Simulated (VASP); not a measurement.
# CdS (Greenockite) (P6_3mc) in VASP: a series of runs, part 3 of 3

VASP 6.6.1. The steps go on from the part before.

### Step 6. Single point, HSE06

Input file POSCAR:

```
CdS
1.0
    4.1500000000      0.0000000000      0.0000000000
   -2.0750000000      3.5940054257      0.0000000000
    0.0000000000      0.0000000000      6.7370000000
Cd S
2 2
Direct
    0.6666666667      0.3333333333      0.5000000000
    0.3333333333      0.6666666667      0.0000000000
    0.6666666667      0.3333333333      0.8750000000
    0.3333333333      0.6666666667      0.3750000000
```

Input file INCAR.step1:

```
PREC     = Accurate       # precision mode
ENCUT    = 350            # plane-wave cutoff, eV
EDIFF    = 1E-5           # SCF threshold, eV
ISMEAR   = 0              # smearing method
SIGMA    = 0.01           # smearing width, eV
LREAL    = False          # projectors in reciprocal space
LASPH    = True           # aspherical terms in the spheres
NELM     = 100            # most SCF steps
ALGO     = Normal         # electronic algorithm
ISIF     = 2              # what is computed and relaxed
LWAVE    = True           # write WAVECAR
LCHARG   = False          # write CHGCAR
NBANDS   = 26             # bands
NKRED    = 1            
GGA      = PE             # functional
```

Input file INCAR.step2:

```
PREC     = Accurate       # precision mode
ENCUT    = 350            # plane-wave cutoff, eV
EDIFF    = 1E-6           # SCF threshold, eV
ISMEAR   = 0              # smearing method
SIGMA    = 0.01           # smearing width, eV
LREAL    = False          # projectors in reciprocal space
LASPH    = True           # aspherical terms in the spheres
NELM     = 100            # most SCF steps
ALGO     = Normal         # electronic algorithm
ISIF     = 2              # what is computed and relaxed
LWAVE    = False          # write WAVECAR
LCHARG   = False          # write CHGCAR
GGA      = PE             # functional
LHFCALC  = True           # exact exchange
HFSCREEN = 0.2            # screening, 1/A
PRECFOCK = Fast         
NBANDS   = 26             # bands
NKRED    = 1            
ISTART   = 1
```

Input file KPOINTS:

```
regular mesh
0
Gamma
  2 2 1
```

Potentials or basis: VASP PAW PBE potentials, release 64 (Cd, S).

On the command line:

```
> cat potpaw_PBE.64/Cd/POTCAR potpaw_PBE.64/S/POTCAR > POTCAR
> cp INCAR.step1 INCAR
> mpirun -np 1 vasp_std > vasp.out
> cp INCAR.step2 INCAR
> mpirun -np 1 vasp_std > vasp.out
```

OUTCAR:

```text
PREC = Accurate
   ENCUT = 350
   EDIFF = 1E-6
   ISMEAR = 0
   LREAL = False
   LASPH = True
   NELM = 100
   ISIF = 2
   GGA = PE
   LHFCALC = True
   HFSCREEN = 0.2
   PRECFOCK = Fast
   NKRED = 1
   ISTART = 1

 Found      2 irreducible k-points:

 Following reciprocal coordinates:
            Coordinates               Weight
  0.000000  0.000000  0.000000      1.000000
  0.500000 -0.000000  0.000000      3.000000
   k-points           NKPTS =      2   k-points in BZ     NKDIM =      4   number of bands    NBANDS=     26
   number of dos      NEDOS =    301   number of ions     NIONS =      4
   total plane-waves  NPLWV =  32928
   dimension x,y,z NGX =    28 NGY =   28 NGZ =   42
   dimension x,y,z NGXF=    56 NGYF=   56 NGZF=   84
   ions per type =               2   2
   NGX,Y,Z   is equivalent  to a cutoff of  11.22, 11.22, 10.36 a.u.
   NGXF,Y,Z  is equivalent  to a cutoff of  22.43, 22.43, 20.73 a.u.
 SYSTEM =  unknown system
   PREC   = accura    normal or accurate (medium, high low for compatibility)
   ISTART =      1    job   : 0-new  1-cont  2-samecut
   ICHARG =      0    charge: 1-file 2-atom 10-const
   ISPIN  =      1    spin polarized calculation?
   LNONCOLLINEAR =      F non collinear calculations
   LSORBIT =      F    spin-orbit coupling
   LASPH  =      T    aspherical Exc in radial PAW
   ENCUT  =  350.0 eV  25.72 Ry    5.07 a.u.   6.33  6.33 10.28*2*pi/ulx,y,z
   NELM   =    100;   NELMIN=  2; NELMDL=  0     # of ELM steps
   EDIFF  = 0.1E-05   stopping-criterion for ELM
   LREAL  =      F    real-space projection
   EDIFFG = 0.1E-04   stopping-criterion for IOM
   NSW    =      0    number of steps for IOM
   IBRION =     -1    ionic relax: 0-MD 1-quasi-New 2-CG
   NFREE  =      0    steps in history (QN), initial steepest desc. (CG)
   ISIF   =      2    stress and relaxation
   ISYM   =      3    0-nonsym 1-usesym 2-fastsym
   POTIM  = 0.5000    time-step for ionic-motion
   TEBEG  =    0.0;   TEEND  =   0.0 temperature during run
   PSTRESS=    0.0 pullay stress
   NELECT =      36.0000    total number of electrons
   NUPDOWN=      -1.0000    fix difference up-down
   EMIN   =  10.00;   EMAX   =-10.00  energy-range for DOS
   EFERMI =   0.00;   METHOD = LEGACY
   ISMEAR =     0;   SIGMA  =   0.01  broadening in eV -4-tet -1-fermi 0-gaus
   EFERMI_NEDOS =   21; number of points for ismear=-14 and -15
   IALGO  =     38    algorithm
   IMIX   =      1    mixing-type and parameters
     AMIX     =   0.40;   BMIX     =  1.00
     AMIX_MAG =   1.60;   BMIX_MAG =  1.00
  volume/ion in A,a.u.               =      25.12       169.52
  Fermi-wavevector in a.u.,A,eV,Ry     =   1.162727  2.197236 18.394190  1.351935
  Thomas-Fermi vector in A             =   2.299285
   LORBIT       =      0    0 simple, 1 ext, 2 COOP (PROOUT), +10 PAW based schemes
   GGA     = PE    functional components
   LHFCALC =     T    Hartree Fock is set to
   PRECFOCK=fast      Normal, Fast or Accurate (Low or Medium for compatibility)
   ENCUT4O =  -1.0   cutoff for four orbital integrals eV
   NKREDX  =     1    reduce k-point grid by
   NKREDY  =     1    reduce k-point grid by
   NKREDZ  =     1    reduce k-point grid by
   AEXX    =    0.2500 exact exchange contribution
   HFSCREEN=    0.2000 screening length (either q_TF or 0.3 A-1)
   HFSCREENC=   0.2000 screening length for correlation (either q_TF or 0.3 A-1)
   ENCUTFOCK=  -1.0 apply spherical cutoff to Coloumb kernel
   IVDW    =     0    specifies the selected vdW correction
   LEPSILON=     F    determine dielectric tensor
   LRPA    =     F    only Hartree local field effects (RPA)
 non-spin polarized calculation
 Gauss-broadening in eV      SIGMA  =   0.01
  energy-cutoff  :      350.00
  volume of cell :      100.48
 maximum number of plane-waves:      1509
 NGX is ok and might be reduce to    28
  NGX = 14; NGY = 14; NGZ = 24

 number of electron      36.0000023 magnetization

 Free energy of the ion-electron system (eV)
  ---------------------------------------------------
  ext. energy  EPLUGINS =         0.00000000
  ---------------------------------------------------
  free energy    TOTEN  =       -14.85935470 eV

  energy without entropy =      -14.85935470  energy(sigma->0) =      -14.85935470

 E-fermi :   0.6261     XC(G=0):  -7.4971

 val. band max:        0.5741701844   @ k =   0.0000   0.0000   0.0000
 cond. band min:       2.9511370622   @ k =   0.0000   0.0000   0.0000
 fundamental gap:      2.3769668777
 Fermi energy:         0.6260993960

 k-point     1 :       0.0000    0.0000    0.0000
  band No.  band energies     occupation
      1     -12.8128      2.00000
      2     -12.3528      2.00000
      3      -8.2869      2.00000
      4      -8.2700      2.00000
      5      -8.2699      2.00000
      6      -8.1851      2.00000
[... 18 lines left out ...]
     25       9.4479      0.00000
     26       9.5979      0.00000

 k-point     2 :       0.5000   -0.0000    0.0000
  band No.  band energies     occupation
      1     -12.3811      2.00000
      2     -12.2395      2.00000
      3      -8.1778      2.00000
      4      -8.1666      2.00000
      5      -7.9874      2.00000
      6      -7.9828      2.00000
[... 18 lines left out ...]
     25      10.2365      0.00000
     26      12.1434      0.00000

------------------------ aborting loop because EDIFF is reached ----------------------------------------

  FORCE on cell =-STRESS in cart. coord.  units (eV):
  Direction    XX          YY          ZZ          XY          YZ          ZX
  --------------------------------------------------------------------------------------
  -------------------------------------------------------------------------------------
  Total        2.0056437      2.0056437     -2.2114330      0.0000000      0.0000000      0.0000000
  in kB       31.9794509     31.9794509    -35.2607056      0.0000000      0.0000000      0.0000000
  external PRESSURE =       9.5660654 kB  Pullay stress =       0.0000000 kB

 VOLUME and BASIS-vectors are now :
 -----------------------------------------------------------------------------
  energy-cutoff  :      350.00
  volume of cell :      100.48
      direct lattice vectors                 reciprocal lattice vectors
     4.150000000  0.000000000  0.000000000     0.240963855  0.139120547  0.000000000
    -2.075000000  3.594005426  0.000000000     0.000000000  0.278241094  0.000000000
     0.000000000  0.000000000  6.737000000     0.000000000  0.000000000  0.148434021

 POSITION                                       TOTAL-FORCE (eV/Angst)
 -----------------------------------------------------------------------------------
      2.07500      1.19800      3.36850        -0.000000      0.000000      0.029090
     -0.00000      2.39600      0.00000        -0.000000     -0.000000      0.029090
      2.07500      1.19800      5.89487         0.000000      0.000000     -0.029090
     -0.00000      2.39600      2.52637        -0.000000     -0.000000     -0.029090
 -----------------------------------------------------------------------------------
    total drift:                                0.000000      0.000000     -0.000684

  FREE ENERGIE OF THE ION-ELECTRON SYSTEM (eV)
  ---------------------------------------------------
  free  energy   TOTEN  =       -14.8593546979 eV

  energy  without entropy=      -14.8593546979  energy(sigma->0) =      -14.85935470
```

It took 37 s on 1 thread of Intel Xeon Platinum 8488C (Sapphire Rapids), shared host; peak memory 0.27 GiB.

These settings aren't checked as converged: the numbers below hold their error.

What came out:

```
Free energy            : -14.8594 eV
Pressure               : 1.0 GPa
Largest force          : 0.029 eV/Å
Band gap on the k mesh : 2.38 eV, direct
```

Caveat: the k mesh is coarse (spacing up to 0.93 Å⁻¹), so the values aren't converged, least of all with exact exchange; the PAW data sets were made with another functional, which shifts forces and pressure a little.

### Step 7. The runs side by side

| potentials or basis | cutoff (eV) | gap on the mesh (eV) | pressure (GPa) | relaxed volume (Å³/atom) | largest force (eV/Å) |
| --- | --- | --- | --- | --- | --- |
| VASP PAW PBE potentials, release 64 (Cd, S_h) | 980 | 1.10 | 0.0 | 26.19 | 0.01 |
| VASP PAW PBE potentials, release 54 (Cd, S) | 600 | 1.10 | 0.0 | 26.16 | 0.01 |
| VASP PAW PBE potentials, release 54 (Cd, S) | 580 | 1.10 | -0.1 | 26.18 | 0.01 |

Alike in all rows: task relaxation of cell and atoms; level PBE; no spin polarisation; cell relaxed; k mesh 7 × 7 × 4; smearing fermi-dirac 0.05 eV.

Total energies depend on the potentials used, so only differences within one code and one set of settings carry meaning.
